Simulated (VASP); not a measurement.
# GaAg2 (P-62m) in VASP: single point with PBE+D3(BJ)

Aim: the single point of GaAg2 with PBE+D3(BJ).

Program: VASP 6.6.1. These are calculated values, not measurements. Logs are shortened: lines on timing, memory, paths and dates and some standing lists are left out, and cuts for length are marked.

## 1. The cell of the first run

Symmetry: P-62m, No. 189, hexagonal system. Conventional cell: a = 7.697 Å, b = 7.697 Å, c = 2.886 Å, α = 90.00°, β = 90.00°, γ = 120.00°. Within 3.5 Å of Ga (site symmetry -6) lie 9 Ag at 2.69 to 2.85 Å and 2 Ga at 2.89 Å. Ga (site symmetry -62m) has 9 Ag at 2.75 to 2.79 Å and 2 Ga at 2.89 Å within 3.6 Å. Within 3.5 Å of Ag (site symmetry m2m) lie 4 Ga at 2.69 to 2.75 Å and 8 Ag at 2.89 to 2.97 Å. Within 3.7 Å of Ag (site symmetry m2m) lie 5 Ga at 2.79 to 2.85 Å and 8 Ag at 2.89 to 2.97 Å.

## 2. Single point, PBE+D3(BJ)

INCAR reads:

```
SYSTEM = GaAg2
ALGO = Fast
EDIFF = 1E-6
ENCUT = 520
GGA = PE
ISIF = 2
ISMEAR = 0
IVDW = 12
LASPH = .True.
LCHARG = .False.
LREAL = .False.
LWAVE = .False.
NBANDS = 62
NELM = 100
PREC = Accurate
SIGMA = 0.1
```

KPOINTS reads:

```
k-points
0
Gamma
  6 6 14
  0 0 0
```

POSCAR reads:

```
GaAg2
1.0
    7.6974672762      0.0000000000      0.0000000000
   -3.8487336381      6.6662022060      0.0000000000
    0.0000000000      0.0000000000      2.8856318221
Ga Ag
3 6
Direct
    0.6666666667      0.3333333333      0.0000000000
    0.3333333333      0.6666666667      0.0000000000
    0.0000000000      0.0000000000      0.5000000000
    0.3039441802      0.0000000000      0.0000000000
    0.6960558198      0.6960558198      0.0000000000
    0.0000000000      0.3039441802      0.0000000000
    0.0000000000      0.6373051006      0.5000000000
    0.3626948994      0.3626948994      0.5000000000
    0.6373051006      0.0000000000      0.5000000000
```

Potentials or basis: VASP PAW PBE potentials, release 64 (Ga_d, Ag).

Command:

```sh
$ cat potpaw_PBE.64/Ga_d/POTCAR potpaw_PBE.64/Ag/POTCAR > POTCAR
$ mpirun -np 1 vasp_std > vasp.out
```

OUTCAR:

```text
SYSTEM = GaAg2
   EDIFF = 1E-6
   ENCUT = 520
   GGA = PE
   ISIF = 2
   ISMEAR = 0
   IVDW = 12
   LASPH = .True.
   LREAL = .False.
   NELM = 100
   PREC = Accurate
 IVDW          = 12

 ion  position               nearest neighbor table
   1  0.667  0.333  0.000-   6 2.69   4 2.69   5 2.69   9 2.85   9 2.85   7 2.85   7 2.85   8 2.85
                             8 2.85
   2  0.333  0.667  0.000-   4 2.69   6 2.69   5 2.69   7 2.85   7 2.85   9 2.85   9 2.85   8 2.85
                             8 2.85
   3  0.000  0.000  0.500-   4 2.75   4 2.75   6 2.75   5 2.75   5 2.75   6 2.75   9 2.79   7 2.79
                             8 2.79
   4  0.304  0.000  0.000-   2 2.69   1 2.69   3 2.75   3 2.75   9 2.94   9 2.94   8 2.97   7 2.97
                             8 2.97   7 2.97
   5  0.696  0.696  0.000-   2 2.69   1 2.69   3 2.75   3 2.75   8 2.94   8 2.94   7 2.97   7 2.97
                             9 2.97   9 2.97
   6  0.000  0.304  0.000-   1 2.69   2 2.69   3 2.75   3 2.75   7 2.94   7 2.94   8 2.97   8 2.97
                             9 2.97   9 2.97
   7  0.000  0.637  0.500-   3 2.79   2 2.85   2 2.85   1 2.85   1 2.85   6 2.94   6 2.94   5 2.97
                             5 2.97   4 2.97   4 2.97
   8  0.363  0.363  0.500-   3 2.79   1 2.85   1 2.85   2 2.85   2 2.85   5 2.94   5 2.94   6 2.97
                             6 2.97   4 2.97   4 2.97
   9  0.637  0.000  0.500-   3 2.79   1 2.85   1 2.85   2 2.85   2 2.85   4 2.94   4 2.94   6 2.97
                             5 2.97   5 2.97   6 2.97

  LATTYP: Found a hexagonal cell.
 ALAT       =     7.6974672762
 C/A-ratio  =     0.3748806872

  Lattice vectors:

 A1 = (   7.6974672762,   0.0000000000,   0.0000000000)
 A2 = (  -3.8487336381,   6.6662022060,   0.0000000000)
 A3 = (   0.0000000000,   0.0000000000,   2.8856318221)

Analysis of symmetry for initial positions (statically):
=====================================================================
 Subroutine PRICEL returns:
 Original cell was already a primitive cell.

 Routine SETGRP: Setting up the symmetry group for a
 hexagonal supercell.

 Subroutine GETGRP returns: Found 12 space group operations
 (whereof 12 operations were pure point group operations)
 out of a pool of 24 trial point group operations.

The static configuration has the point symmetry D_3h.

Analysis of symmetry for dynamics (positions and initial velocities):
=====================================================================
 Subroutine PRICEL returns:
 Original cell was already a primitive cell.

 Routine SETGRP: Setting up the symmetry group for a
 hexagonal supercell.

 Subroutine GETGRP returns: Found 12 space group operations
 (whereof 12 operations were pure point group operations)
 out of a pool of 24 trial point group operations.

The dynamic configuration has the point symmetry D_3h.

 Subroutine INISYM returns: Found 12 space group operations
 (whereof 12 operations are pure point group operations),
 and found     1 'primitive' translations

----------------------------------------------------------------------------------------

                                     Primitive cell

  volume of cell :     148.0701

  direct lattice vectors                    reciprocal lattice vectors
     7.697467276  0.000000000  0.000000000     0.129912861  0.075005226  0.000000000
    -3.848733638  6.666202206  0.000000000     0.000000000  0.150010451  0.000000000
     0.000000000  0.000000000  2.885631822     0.000000000  0.000000000  0.346544556

  length of vectors
     7.697467276  7.697467276  2.885631822     0.150010451  0.150010451  0.346544556

  position of ions in fractional coordinates (direct lattice)
     0.666666667  0.333333333  0.000000000
     0.333333333  0.666666667  0.000000000
     0.000000000  0.000000000  0.500000000
     0.303944180  0.000000000  0.000000000
     0.696055820  0.696055820  0.000000000
     0.000000000  0.303944180  0.000000000
     0.000000000  0.637305101  0.500000000
     0.362694899  0.362694899  0.500000000
     0.637305101  0.000000000  0.500000000

  ion indices of the primitive-cell ions
   primitive index   ion index
                 1           1
                 2           2
                 3           3
                 4           4
                 5           5
                 6           6
                 7           7
                 8           8
                 9           9

----------------------------------------------------------------------------------------

 KPOINTS: k-points

Automatic generation of k-mesh.
 Grid dimensions read from file:
 generate k-points for:    6    6   14

 Generating k-lattice:

  Cartesian coordinates                     Fractional coordinates (reciprocal lattice)
     0.021652144  0.012500871  0.000000000     0.166666667  0.000000000  0.000000000
     0.000000000  0.025001742  0.000000000     0.000000000  0.166666667  0.000000000
     0.000000000  0.000000000  0.024753183     0.000000000  0.000000000  0.071428571

  Length of vectors
     0.025001742  0.025001742  0.024753183

  Shift w.r.t. Gamma in fractional coordinates (k-lattice)
     0.000000000  0.000000000  0.000000000

 Subroutine IBZKPT returns following result:
 ===========================================

 Found     56 irreducible k-points:

 Following reciprocal coordinates:
            Coordinates               Weight
  0.000000  0.000000  0.000000      1.000000
  0.166667  0.000000  0.000000      6.000000
  0.333333  0.000000  0.000000      6.000000
  0.500000  0.000000  0.000000      3.000000
  0.166667  0.166667  0.000000      6.000000
  0.333333  0.166667  0.000000     12.000000
[... 16 lines left out ...]
  0.166667  0.000000  0.214286     12.000000
  0.333333  0.000000  0.214286     12.000000
 [... further k-points ...]
   k-points           NKPTS =     56   k-points in BZ     NKDIM =     56   number of bands    NBANDS=     62
   number of dos      NEDOS =    301   number of ions     NIONS =      9
   total plane-waves  NPLWV =  86400
   dimension x,y,z NGX =    60 NGY =   60 NGZ =   24
   dimension x,y,z NGXF=   120 NGYF=  120 NGZF=   48
   ions per type =               3   6
   NGX,Y,Z   is equivalent  to a cutoff of  12.96, 12.96, 13.83 a.u.
   NGXF,Y,Z  is equivalent  to a cutoff of  25.92, 25.92, 27.65 a.u.
 SYSTEM =  GaAg2
   PREC   = accura    normal or accurate (medium, high low for compatibility)
   ISTART =      0    job   : 0-new  1-cont  2-samecut
   ICHARG =      2    charge: 1-file 2-atom 10-const
   ISPIN  =      1    spin polarized calculation?
   LNONCOLLINEAR =      F non collinear calculations
   LSORBIT =      F    spin-orbit coupling
   LASPH  =      T    aspherical Exc in radial PAW
   ENCUT  =  520.0 eV  38.22 Ry    6.18 a.u.  14.31 14.31  5.37*2*pi/ulx,y,z
   NELM   =    100;   NELMIN=  2; NELMDL= -5     # of ELM steps
   EDIFF  = 0.1E-05   stopping-criterion for ELM
   LREAL  =      F    real-space projection
[... 7 lines left out ...]
   TEBEG  =    0.0;   TEEND  =   0.0 temperature during run
   PSTRESS=    0.0 pullay stress
   NELECT =     105.0000    total number of electrons
   NUPDOWN=      -1.0000    fix difference up-down
   EMIN   =  10.00;   EMAX   =-10.00  energy-range for DOS
   EFERMI =   0.00;   METHOD = LEGACY
   ISMEAR =     0;   SIGMA  =   0.10  broadening in eV -4-tet -1-fermi 0-gaus
   EFERMI_NEDOS =   21; number of points for ismear=-14 and -15
   IALGO  =     68    algorithm
   IMIX   =      4    mixing-type and parameters
     AMIX     =   0.40;   BMIX     =  1.00
     AMIX_MAG =   1.60;   BMIX_MAG =  1.00
  volume/ion in A,a.u.               =      16.45       111.03
  Fermi-wavevector in a.u.,A,eV,Ry     =   1.459874  2.758763 28.997192  2.131233
  Thomas-Fermi vector in A             =   2.576390
   LORBIT       =      0    0 simple, 1 ext, 2 COOP (PROOUT), +10 PAW based schemes
   GGA     = PE    functional components
   LHFCALC =     F    Hartree Fock is set to
   AEXX    =    0.0000 exact exchange contribution
   IVDW    =    12    specifies the selected vdW correction
   LEPSILON=     F    determine dielectric tensor
   LRPA    =     F    only Hartree local field effects (RPA)
 non-spin polarized calculation
 RMM-DIIS sequential band-by-band and
 Gauss-broadening in eV      SIGMA  =   0.10
  energy-cutoff  :      520.00
  volume of cell :      148.07
 maximum number of plane-waves:      4013
 NGX is ok and might be reduce to    60
   NGX = 29   NGY = 29   NGZ = 11

 number of electron     105.0000001 magnetization

 Free energy of the ion-electron system (eV)
  ---------------------------------------------------
  ext. energy  EPLUGINS =         0.00000000
  ---------------------------------------------------
  free energy    TOTEN  =       -25.31195887 eV

  energy without entropy =      -25.29776616  energy(sigma->0) =      -25.30486252

 E-fermi :   8.6087     XC(G=0): -12.2061

 val. band max:        8.5860964236   @ k =   0.1667   0.1667   0.3571
 cond. band min:       8.6170191522   @ k =   0.5000   0.0000   0.3571
 fundamental gap:      0.0309227286
 Fermi energy:         8.6086821641

 k-point     1 :       0.0000    0.0000    0.0000
  band No.  band energies     occupation
      1      -6.7396      2.00000
      2      -6.7318      2.00000
      3      -6.7266      2.00000
      4      -6.5755      2.00000
      5      -6.5755      2.00000
      6      -6.5661      2.00000
[... 54 lines left out ...]
     61      15.1427      0.00000
     62      15.2616      0.00000

 k-point     2 :       0.1667    0.0000    0.0000
  band No.  band energies     occupation
      1      -6.7395      2.00000
      2      -6.7316      2.00000
      3      -6.7269      2.00000
      4      -6.5764      2.00000
      5      -6.5757      2.00000
      6      -6.5654      2.00000
[... 1419 lines left out ...]
     61      13.5415      0.00000
     62      14.6563      0.00000

 k-point    24 :       0.3333    0.0000    0.2143
  band No.  band energies     occupation
      1      -6.6293      2.00000
      2      -6.6243      2.00000
      3      -6.6209      2.00000
      4      -6.5704      2.00000
      5      -6.5702      2.00000
      6      -6.5685      2.00000
[... 54 lines left out ...]
     61      13.6053      0.00000
     62      13.8576      0.00000

 [... further k-points ...]

------------------------ aborting loop because EDIFF is reached ----------------------------------------

 Edisp (eV)   -4.62966

 E8    (eV) :    -2.0623

  FORCE on cell =-STRESS in cart. coord.  units (eV):
  Direction    XX          YY          ZZ          XY          YZ          ZX
  --------------------------------------------------------------------------------------
  -------------------------------------------------------------------------------------
  Total       0.07838     0.07838    -0.04162    -0.00000     0.00000    -0.00000
  in kB       0.84811     0.84811    -0.45030    -0.00000     0.00000    -0.00000
  external pressure =        0.42 kB  Pullay stress =        0.00 kB

 VOLUME and BASIS-vectors are now :
 -----------------------------------------------------------------------------
  energy-cutoff  :      520.00
  volume of cell :      148.07
      direct lattice vectors                 reciprocal lattice vectors
     7.697467276  0.000000000  0.000000000     0.129912861  0.075005226  0.000000000
    -3.848733638  6.666202206  0.000000000     0.000000000  0.150010451  0.000000000
     0.000000000  0.000000000  2.885631822     0.000000000  0.000000000  0.346544556

 POSITION                                       TOTAL-FORCE (eV/Angst)
 -----------------------------------------------------------------------------------
      3.84873      2.22207      0.00000         0.000000      0.000000      0.000000
     -0.00000      4.44413      0.00000         0.000000     -0.000000      0.000000
      0.00000      0.00000      1.44282        -0.000000     -0.000000      0.000000
      2.33960      0.00000      0.00000         0.000200     -0.000000      0.000000
      2.67893      4.64005      0.00000        -0.000100     -0.000173      0.000000
     -1.16980      2.02615      0.00000        -0.000100      0.000173      0.000000
     -2.45282      4.24840      1.44282         0.000084     -0.000145      0.000000
      1.39592      2.41780      1.44282         0.000084      0.000145      0.000000
      4.90564      0.00000      1.44282        -0.000168      0.000000     -0.000000
 -----------------------------------------------------------------------------------
    total drift:                               -0.000001     -0.000002      0.000001

  FREE ENERGIE OF THE ION-ELECTRON SYSTEM (eV)
  ---------------------------------------------------
  free  energy   TOTEN  =       -29.9416170779 eV

  energy  without entropy=      -29.9274243613  energy(sigma->0) =      -29.93452072
```

Run time: 4.7 min. Hardware: 1 thread of Intel Xeon 6975P-C (Granite Rapids), shared host; peak memory 0.55 GiB.

Results:

* Free energy: -29.9416 eV
* Pressure: 0.0 GPa
* Band gap on the k mesh: zero (an odd number of electrons rules out a gap without spin polarisation)
* Dispersion energy per atom: -0.514 eV

The gap in the log of VASP goes by the Fermi energy; the results here count the filled bands.